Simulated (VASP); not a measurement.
# Lu2SeO2 (P-3m1) in VASP: a series of runs

Lu2SeO2 is run at these levels: PBEsol; tasks: relaxation of cell and atoms.

Program: VASP 6.6.1. These are calculated values, not measurements. Logs are shortened: lines on timing, memory, paths and dates and some standing lists are left out, and cuts for length are marked.

## (1) The cell of the first run

It takes space group P-3m1 (No. 164, trigonal). The conventional cell has a = 3.716 Å, b = 3.716 Å, c = 6.647 Å, α = 90.00°, β = 90.00°, γ = 120.00°. Within 2.9 Å of Lu (site symmetry 3m) lie 4 O at 2.21 Å and 3 Se at 2.90 Å. Se (site symmetry -3m) has 6 Lu at 2.90 Å and 6 O at 3.29 Å and 6 Se at 3.72 Å within 3.8 Å. Within 2.9 Å of O (site symmetry 3m) lie 4 Lu at 2.21 Å and 3 O at 2.71 Å.

## (2) Relaxation of cell and atoms, PBEsol, target pressure 4 GPa, at which the enthalpy is minimised

INCAR

```
SYSTEM = Lu2SeO2
ALGO = Normal ; EDIFF = 1E-6
EDIFFG = -0.05 ; ENCUT = 600
GGA = PS ; IBRION = 2
ISIF = 3 ; ISMEAR = 0
LASPH = .TRUE. ; LCHARG = .FALSE.
LREAL = .FALSE. ; LWAVE = .FALSE.
NELM = 100 ; NSW = 50
PREC = Accurate ; PSTRESS = 40.0
SIGMA = 0.01
```

KPOINTS

```
k-points
0
G
  6 6 4
  0 0 0
```

POSCAR

```
Lu2SeO2
1.0
    3.7160800000      0.0000000000      0.0000000000
   -1.8580400000      3.2182200000      0.0000000000
    0.0000000000      0.0000000000      6.6468400000
Lu Se O
2 1 2
Direct
    0.3333333333      0.6666666667      0.2932000000
    0.6666666667      0.3333333333      0.7068000000
    0.0000000000      0.0000000000      0.0000000000
    0.3333333333      0.6666666667      0.6251000000
    0.6666666667      0.3333333333      0.3749000000
```

Potentials or basis: VASP PAW PBE potentials, release 64 (Lu, Se, O).

On the command line:

```bash
$ cat potpaw_PBE.64/Lu/POTCAR potpaw_PBE.64/Se/POTCAR potpaw_PBE.64/O/POTCAR > POTCAR
$ mpirun -np 1 vasp_std > vasp.out
```

OUTCAR:

```text
SYSTEM = Lu2SeO2
   EDIFF = 1E-6
   EDIFFG = -0.05
   ENCUT = 600
   GGA = PS
   IBRION = 2
   ISIF = 3
   ISMEAR = 0
   LASPH = .TRUE.
   LREAL = .FALSE.
   NELM = 100
   NSW = 50
   PREC = Accurate
   PSTRESS = 40.0

 ion  position               nearest neighbor table
   1  0.333  0.667  0.293-   4 2.21   5 2.21   5 2.21   5 2.21   3 2.90   3 2.90   3 2.90   2 3.49
                             2 3.49   2 3.49
   2  0.667  0.333  0.707-   5 2.21   4 2.21   4 2.21   4 2.21   3 2.90   3 2.90   3 2.90   1 3.49
                             1 3.49   1 3.49
   3  0.000  0.000  0.000-   1 2.90   2 2.90   2 2.90   1 2.90   2 2.90   1 2.90
   4  0.333  0.667  0.625-   1 2.21   2 2.21   2 2.21   2 2.21
   5  0.667  0.333  0.375-   2 2.21   1 2.21   1 2.21   1 2.21

  LATTYP: Found a hexagonal cell.
 ALAT       =     3.7160800000
 C/A-ratio  =     1.7886697811

  Lattice vectors:

 A1 = (   3.7160800000,   0.0000000000,   0.0000000000)
 A2 = (  -1.8580400000,   3.2182200000,   0.0000000000)
 A3 = (   0.0000000000,   0.0000000000,   6.6468400000)

Analysis of symmetry for initial positions (statically):
=====================================================================
 Subroutine PRICEL returns:
 Original cell was already a primitive cell.

 Routine SETGRP: Setting up the symmetry group for a
 hexagonal supercell.

 Subroutine GETGRP returns: Found 12 space group operations
 (whereof 12 operations were pure point group operations)
 out of a pool of 24 trial point group operations.

The static configuration has the point symmetry D_3d.

Analysis of symmetry for dynamics (positions and initial velocities):
=====================================================================
 Subroutine PRICEL returns:
 Original cell was already a primitive cell.

 Routine SETGRP: Setting up the symmetry group for a
 hexagonal supercell.

 Subroutine GETGRP returns: Found 12 space group operations
 (whereof 12 operations were pure point group operations)
 out of a pool of 24 trial point group operations.

The dynamic configuration has the point symmetry D_3d.

 Subroutine INISYM returns: Found 12 space group operations
 (whereof 12 operations are pure point group operations),
 and found     1 'primitive' translations

----------------------------------------------------------------------------------------

                                     Primitive cell

  volume of cell :      79.4906

  direct lattice vectors                    reciprocal lattice vectors
     3.716080000  0.000000000  0.000000000     0.269100773  0.155365388  0.000000000
    -1.858040000  3.218220000  0.000000000     0.000000000  0.310730777  0.000000000
     0.000000000  0.000000000  6.646840000     0.000000000  0.000000000  0.150447431

  length of vectors
     3.716080000  3.716080275  6.646840000     0.310730800  0.310730777  0.150447431

  position of ions in fractional coordinates (direct lattice)
     0.333333333  0.666666667  0.293200000
     0.666666667  0.333333333  0.706800000
     0.000000000  0.000000000  0.000000000
     0.333333333  0.666666667  0.625100000
     0.666666667  0.333333333  0.374900000

  ion indices of the primitive-cell ions
   primitive index   ion index
                 1           1
                 2           2
                 3           3
                 4           4
                 5           5

----------------------------------------------------------------------------------------

 KPOINTS: k-points

Automatic generation of k-mesh.
 Grid dimensions read from file:
 generate k-points for:    6    6    4

 Generating k-lattice:

  Cartesian coordinates                     Fractional coordinates (reciprocal lattice)
     0.044850129  0.025894231  0.000000000     0.166666667  0.000000000  0.000000000
     0.000000000  0.051788463  0.000000000     0.000000000  0.166666667  0.000000000
     0.000000000  0.000000000  0.037611858     0.000000000  0.000000000  0.250000000

  Length of vectors
     0.051788467  0.051788463  0.037611858

  Shift w.r.t. Gamma in fractional coordinates (k-lattice)
     0.000000000  0.000000000  0.000000000

 Subroutine IBZKPT returns following result:
 ===========================================

 Found     24 irreducible k-points:

 Following reciprocal coordinates:
            Coordinates               Weight
  0.000000  0.000000  0.000000      1.000000
  0.166667  0.000000  0.000000      6.000000
  0.333333  0.000000  0.000000      6.000000
  0.500000  0.000000  0.000000      3.000000
  0.166667  0.166667  0.000000      6.000000
  0.333333  0.166667  0.000000     12.000000
[... 16 lines left out ...]
  0.333333  0.166667  0.500000     12.000000
  0.333333  0.333333  0.500000      2.000000
   k-points           NKPTS =     24   k-points in BZ     NKDIM =     24   number of bands    NBANDS=     40
   number of dos      NEDOS =    301   number of ions     NIONS =      5
   total plane-waves  NPLWV =  48600
[... 18 lines left out ...]
   NSW    =     50    number of steps for IOM
   IBRION =      2    ionic relax: 0-MD 1-quasi-New 2-CG
   NFREE  =      1    steps in history (QN), initial steepest desc. (CG)
   ISIF   =      3    stress and relaxation
   ISYM   =      2    0-nonsym 1-usesym 2-fastsym
   POTIM  = 0.5000    time-step for ionic-motion
   TEBEG  =    0.0;   TEEND  =   0.0 temperature during run
   PSTRESS=   40.0 pullay stress
   NELECT =      68.0000    total number of electrons
   NUPDOWN=      -1.0000    fix difference up-down
   EMIN   =  10.00;   EMAX   =-10.00  energy-range for DOS
   EFERMI =   0.00;   METHOD = LEGACY
   ISMEAR =     0;   SIGMA  =   0.01  broadening in eV -4-tet -1-fermi 0-gaus
   EFERMI_NEDOS =   21; number of points for ismear=-14 and -15
   IALGO  =     38    algorithm
   IMIX   =      4    mixing-type and parameters
     AMIX     =   0.40;   BMIX     =  1.00
     AMIX_MAG =   1.60;   BMIX_MAG =  1.00
  volume/ion in A,a.u.               =      15.90       107.29
  Fermi-wavevector in a.u.,A,eV,Ry     =   1.554077  2.936779 32.860173  2.415155
  Thomas-Fermi vector in A             =   2.658215
   LORBIT       =      0    0 simple, 1 ext, 2 COOP (PROOUT), +10 PAW based schemes
   GGA     = PS    functional components
   LHFCALC =     F    Hartree Fock is set to
   AEXX    =    0.0000 exact exchange contribution
   IVDW    =     0    specifies the selected vdW correction
   LEPSILON=     F    determine dielectric tensor
   LRPA    =     F    only Hartree local field effects (RPA)
 conjugate gradient relaxation of ions
 non-spin polarized calculation
 Gauss-broadening in eV      SIGMA  =   0.01
  energy-cutoff  :      600.00
  volume of cell :       79.49
 maximum number of plane-waves:      2681
 NGX is ok and might be reduce to    30
   NGX = 15   NGY = 15   NGZ = 27

--------------------------------------- Ionic step        1  -------------------------------------------

 number of electron      68.0000004 magnetization

 Free energy of the ion-electron system (eV)
  ---------------------------------------------------
  ext. energy  EPLUGINS =         0.00000000
  ---------------------------------------------------
  free energy    TOTEN  =       -39.61377880 eV

  energy without entropy =      -39.61377880  energy(sigma->0) =      -39.61377880

------------------------ aborting loop because EDIFF is reached ----------------------------------------

  FORCE on cell =-STRESS in cart. coord.  units (eV):
  Direction    XX          YY          ZZ          XY          YZ          ZX
  --------------------------------------------------------------------------------------
  -------------------------------------------------------------------------------------
  Total        0.5049361      0.5049362      0.5333520      0.0000000      0.0000000     -0.0000000
  in kB       10.1772622     10.1772642     10.7500017      0.0000000      0.0000000     -0.0000000
  external PRESSURE =     -29.6318239 kB  Pullay stress =      40.0000000 kB

 VOLUME and BASIS-vectors are now :
 -----------------------------------------------------------------------------
  energy-cutoff  :      600.00
  volume of cell :       79.49
      direct lattice vectors                 reciprocal lattice vectors
     3.716080000  0.000000000  0.000000000     0.269100773  0.155365388  0.000000000
    -1.858040000  3.218220000  0.000000000     0.000000000  0.310730777  0.000000000
     0.000000000  0.000000000  6.646840000     0.000000000  0.000000000  0.150447431
[... 175 lines left out ...]
  FREE ENERGIE OF THE ION-ELECTRON SYSTEM (eV)
  ---------------------------------------------------
  free  energy   TOTEN  =       -39.5933369117 eV

  energy  without entropy=      -39.5933369117  energy(sigma->0) =      -39.59333691

  enthalpy is  TOTEN    =       -37.6594820411 eV   P V=        1.9338548706

--------------------------------------- Ionic step        6  -------------------------------------------

 number of electron      67.9999988 magnetization

 Free energy of the ion-electron system (eV)
  ---------------------------------------------------
  ext. energy  EPLUGINS =         0.00000000
  ---------------------------------------------------
  free energy    TOTEN  =       -39.59458686 eV

  energy without entropy =      -39.59458686  energy(sigma->0) =      -39.59458686

 E-fermi :   3.6867     XC(G=0): -11.6826

 val. band max:        3.5312824411   @ k =   0.0000   0.0000   0.5000
 cond. band min:       5.5889152186   @ k =   0.0000   0.0000   0.0000
 fundamental gap:      2.0576327775
 Fermi energy:         3.6867320085

 k-point     1 :       0.0000    0.0000    0.0000
  band No.  band energies     occupation
      1     -51.4989      2.00000
      2     -51.4813      2.00000
      3     -22.6287      2.00000
      4     -22.2121      2.00000
      5     -22.2121      2.00000
      6     -22.1537      2.00000
[... 1043 lines left out ...]
 POSITION                                       TOTAL-FORCE (eV/Angst)
 -----------------------------------------------------------------------------------
     -0.00000      2.12807      1.90533         0.000000     -0.000000      0.007328
      1.84296      1.06404      4.68114        -0.000000      0.000000     -0.007328
      0.00000     -0.00000      6.58648         0.000000      0.000000      0.000000
     -0.00000      2.12807      4.12737         0.000000     -0.000000      0.026342
      1.84296      1.06404      2.45911        -0.000000      0.000000     -0.026342
 -----------------------------------------------------------------------------------
    total drift:                                0.000000     -0.000000      0.000000

  FREE ENERGIE OF THE ION-ELECTRON SYSTEM (eV)
  ---------------------------------------------------
  free  energy   TOTEN  =       -39.5945868642 eV

  energy  without entropy=      -39.5945868642  energy(sigma->0) =      -39.59458686

  enthalpy is  TOTEN    =       -37.6598280087 eV   P V=        1.9347588554

 reached required accuracy - stopping structural energy minimisation
```

Wall time 3.7 min (1 thread of AMD EPYC 9R45 (Zen 5), shared host); peak memory 0.25 GiB.

Results:

| Property | Result |
| --- | --- |
| Free energy | -39.5946 eV |
| Relaxed volume | 15.50 Å³/atom |
| Relaxed cell | a = 3.686 Å, b = 3.686 Å, c = 6.586 Å, α = 90.00°, β = 90.00°, γ = 120.00° |
| Space group after relaxing (to 0.1 Å) | P-3m1 (No. 164) |
| Energy change on relaxing (the run minimises the enthalpy) | +3.8 meV/atom |
| Ionic steps | 6 |
| Pressure after relaxing | 4.1 GPa |
| Largest force after relaxing | 0.026 eV/Å |
| Band gap on the k mesh | 2.06 eV (least direct gap 2.16 eV) |

Forces on the atoms (eV/Å):
```
Lu   0.000  0.000  0.007
Lu   0.000  0.000 -0.007
Se   0.000  0.000  0.000
O    0.000  0.000  0.026
O    0.000  0.000 -0.026
```

The path:
```csv
step,energy change (eV),largest force (eV/Å),pressure (GPa),volume (Å³)
1,0.0000,0.3965,1.04,79.49
2,0.0670,0.2594,7.00,76.16
3,0.0279,0.3153,4.66,77.37
4,0.0202,0.0866,3.92,77.48
5,0.0204,0.0635,4.03,77.46
6,0.0192,0.0263,4.06,77.50
```

Final structure:
```xyz
5
Lattice="3.6859 0.0000 0.0000 -1.8430 3.1921 0.0000 0.0000 0.0000 6.5865" Properties=species:S:1:pos:R:3 pbc="T T T"
Lu    0.0000    2.1281    1.9053
Lu    1.8430    1.0640    4.6811
Se    0.0000    0.0000    6.5865
O     0.0000    2.1281    4.1274
O     1.8430    1.0640    2.4591
```

Caveat: the cell is relaxed towards a set pressure, so the run minimises the enthalpy, not the energy; the PAW data sets were made with another functional, which shifts forces and pressure a little; spin-orbit coupling is left out, which moves the levels of the heavy elements; the relaxation stopped at a loose force limit of 0.05 eV/Å, so its end isn't a converged minimum. A k mesh can miss the band edges.

## (3) Relaxation of cell and atoms, PBEsol, target pressure 6 GPa, at which the enthalpy is minimised

INCAR

```
  ALGO = Normal
  EDIFF = 1E-7
  EDIFFG = -0.05
  ENCUT = 600
  GGA = PS
  IBRION = 2
  ISIF = 3
  ISMEAR = 0
  LASPH = True
  LCHARG = False
  LREAL = False
  LWAVE = False
  NELM = 100
  NSW = 50
  PREC = Accurate
  PSTRESS = 60.0
  SIGMA = 0.01
```

KPOINTS

```
k-points
0
Gamma
  6 6 4
```

POSCAR is that of step 2.

Potentials or basis: VASP PAW PBE potentials, release 64 (Lu, Se, O).

On the command line:

```bash
$ cat potpaw_PBE.64/Lu/POTCAR potpaw_PBE.64/Se/POTCAR potpaw_PBE.64/O/POTCAR > POTCAR
$ mpirun -np 1 vasp_std > vasp.out
```

Wall time 4.4 min (1 thread of AMD EPYC 9R45 (Zen 5), shared host); peak memory 0.25 GiB.

The run converged. Its results:

```yaml
Free_energy: -39.5634 eV
Relaxed_volume: 15.30 Å³/atom
Relaxed_cell: a = 3.670 Å, b = 3.670 Å, c = 6.557 Å, α = 90.00°, β = 90.00°, γ = 120.00°
Space_group_after_relaxing_to_0.1_Å: P-3m1 (No. 164)
Energy_change_on_relaxing_the_run_minimises_the_enthalpy: +10.1 meV/atom
Ionic_steps: 6
Pressure_after_relaxing: 5.9 GPa
Largest_force_after_relaxing: 0.031 eV/Å
Band_gap_on_the_k_mesh: 2.09 eV (least direct gap 2.19 eV)
```

Forces in eV/Å, atoms in the order of the input:
```
Lu   0.000  0.000  0.009
Lu   0.000  0.000 -0.009
Se   0.000  0.000  0.000
O    0.000  0.000  0.031
O    0.000  0.000 -0.031
```

Stress tensor (GPa, compression positive):
```
5.99 0.00 0.00
0.00 5.99 0.00
0.00 0.00 5.79
```

Step by step:
```csv
step,energy change (eV),largest force (eV/Å),pressure (GPa),volume (Å³)
1,0.0000,0.3963,1.07,79.49
2,0.1927,0.4706,11.89,74.00
3,0.0604,0.4429,6.49,76.47
4,0.0536,0.0685,6.01,76.41
5,0.0534,0.0720,6.07,76.41
6,0.0504,0.0313,5.92,76.48
```

Final structure:
```
Lu Se O
1.0
     3.66977    0.00000    0.00000
    -1.83488    3.17811    0.00000
     0.00000    0.00000    6.55734
Lu Se O
2 1 2
Direct
  0.33333 0.66667 0.28870
  0.66667 0.33333 0.71130
  0.00000 0.00000 0.00000
  0.33333 0.66667 0.62681
  0.66667 0.33333 0.37319
```

Levels at points of the mesh, in eV from the valence-band top:
```csv
k point,band 30,band 31,band 32,band 33,band 34,band 35,band 36,band 37,band 38,band 39
"(0.00, 0.00, 0.00)",-3.35,-3.23,-0.98,-0.10,-0.10,2.09,3.83,3.83,4.37,5.63
"(0.50, 0.00, 0.00)",-3.11,-2.56,-2.42,-1.79,-1.40,2.58,4.47,5.17,5.18,5.25
"(0.00, 0.00, 0.50)",-3.30,-2.51,-2.42,0.00,0.00,3.14,4.04,4.41,4.41,4.70
"(0.50, 0.00, 0.50)",-3.04,-2.43,-2.42,-1.79,-1.43,3.46,3.62,4.64,4.73,5.51
```

Caveat: the cell is relaxed towards a set pressure, so the run minimises the enthalpy, not the energy; the PAW data sets were made with another functional, which shifts forces and pressure a little; spin-orbit coupling is left out, which moves the levels of the heavy elements; the relaxation stopped at a loose force limit of 0.05 eV/Å, so its end isn't a converged minimum. A k mesh can miss the band edges.

## (4) Relaxation of cell and atoms, PBEsol, target pressure 8 GPa, at which the enthalpy is minimised

INCAR

```
  PREC = Accurate
  ENCUT = 600
  EDIFF = 1E-7
  ISMEAR = 0
  SIGMA = 0.01
  LREAL = False
  LASPH = True
  NELM = 100
  ALGO = Normal
  ISIF = 3
  LWAVE = False
  LCHARG = False
  GGA = PS
  IBRION = 2
  NSW = 50
  EDIFFG = -0.05
  PSTRESS = 80.0
```

KPOINTS

```
regular mesh
0
Gamma
  6 6 4
```

POSCAR is that of step 3.

On the command line:

```bash
$ cat potpaw_PBE.64/Lu/POTCAR potpaw_PBE.64/Se/POTCAR potpaw_PBE.64/O/POTCAR > POTCAR
$ mpirun -np 1 vasp_std > vasp.out
```

Wall time 4.8 min (1 thread of AMD EPYC 9R45 (Zen 5), shared host); peak memory 0.25 GiB.

The run converged. Its results:

- Free energy: -39.5208 eV
- Relaxed volume: 15.10 Å³/atom
- Relaxed cell: a = 3.654 Å, b = 3.654 Å, c = 6.529 Å, α = 90.00°, β = 90.00°, γ = 120.00°
- Space group after relaxing (to 0.1 Å): P-3m1 (No. 164)
- Energy change on relaxing (the run minimises the enthalpy): +18.6 meV/atom
- Ionic steps: 6
- Pressure after relaxing: 7.9 GPa
- Largest force after relaxing: 0.036 eV/Å
- Band gap on the k mesh: 2.09 eV (least direct gap 2.23 eV)

Forces in eV/Å, atoms in the order of the input:
```
Lu   0.000  0.000  0.009
Lu   0.000  0.000 -0.009
Se   0.000  0.000  0.000
O    0.000  0.000  0.036
O    0.000  0.000 -0.036
```

Stress tensor (GPa, compression positive):
```
8.01 0.00 0.00
0.00 8.01 0.00
0.00 0.00 7.76
```

The path:
| step | energy change (eV) | largest force (eV/Å) | pressure (GPa) | volume (Å³) |
| --- | --- | --- | --- | --- |
| 1 | 0.0000 | 0.3963 | 1.07 | 79.49 |
| 2 | 0.3899 | 0.7026 | 17.59 | 71.84 |
| 3 | 0.1012 | 0.5519 | 8.39 | 75.62 |
| 4 | 0.0960 | 0.0756 | 8.01 | 75.44 |
| 5 | 0.0956 | 0.0781 | 8.05 | 75.45 |
| 6 | 0.0929 | 0.0356 | 7.92 | 75.49 |

Final structure:
```
CELL_PARAMETERS angstrom
3.65404 0.00000 0.00000
-1.82702 3.16449 0.00000
0.00000 0.00000 6.52851
ATOMIC_POSITIONS crystal
Lu 0.33333 0.66667 0.28816
Lu 0.66667 0.33333 0.71184
Se 0.00000 0.00000 0.00000
O 0.33333 0.66667 0.62695
O 0.66667 0.33333 0.37305
```

Levels at points of the mesh, in eV from the valence-band top:
| k point | band 32 | band 33 | band 34 | band 35 | band 36 | band 37 |
| --- | --- | --- | --- | --- | --- | --- |
| (0.00, 0.00, 0.00) | -0.97 | -0.10 | -0.10 | 2.12 | 3.83 | 3.83 |
| (0.50, 0.00, 0.00) | -2.41 | -1.79 | -1.43 | 2.58 | 4.50 | 5.21 |
| (0.00, 0.00, 0.50) | -2.40 | 0.00 | 0.00 | 3.14 | 4.11 | 4.42 |
| (0.50, 0.00, 0.50) | -2.41 | -1.79 | -1.46 | 3.49 | 3.61 | 4.68 |

Caveat: the cell is relaxed towards a set pressure, so the run minimises the enthalpy, not the energy; the PAW data sets were made with another functional, which shifts forces and pressure a little; spin-orbit coupling is left out, which moves the levels of the heavy elements; the relaxation stopped at a loose force limit of 0.05 eV/Å, so its end isn't a converged minimum.

## (5) Summary

```tsv
cell	gap on the mesh (eV)	pressure (GPa)	largest force (eV/Å)
relaxed to 4 GPa	2.06	4.1	0.03
relaxed to 6 GPa	2.09	5.9	0.03
relaxed to 8 GPa	2.09	7.9	0.04
```

Alike in all rows: task relaxation of cell and atoms; level PBEsol; potentials or basis VASP PAW PBE potentials, release 64 (Lu, Se, O); no spin polarisation; k mesh 6 × 6 × 4; cutoff (eV) 600; smearing gaussian 0.01 eV.

Caveats: the cell is relaxed towards a set pressure, so the run minimises the enthalpy, not the energy; the PAW data sets were made with another functional, which shifts forces and pressure a little; spin-orbit coupling is left out, which moves the levels of the heavy elements; the relaxation stopped at a loose force limit of 0.05 eV/Å, so its end isn't a converged minimum.

Absolute energies hang on the potentials; compare differences alone.
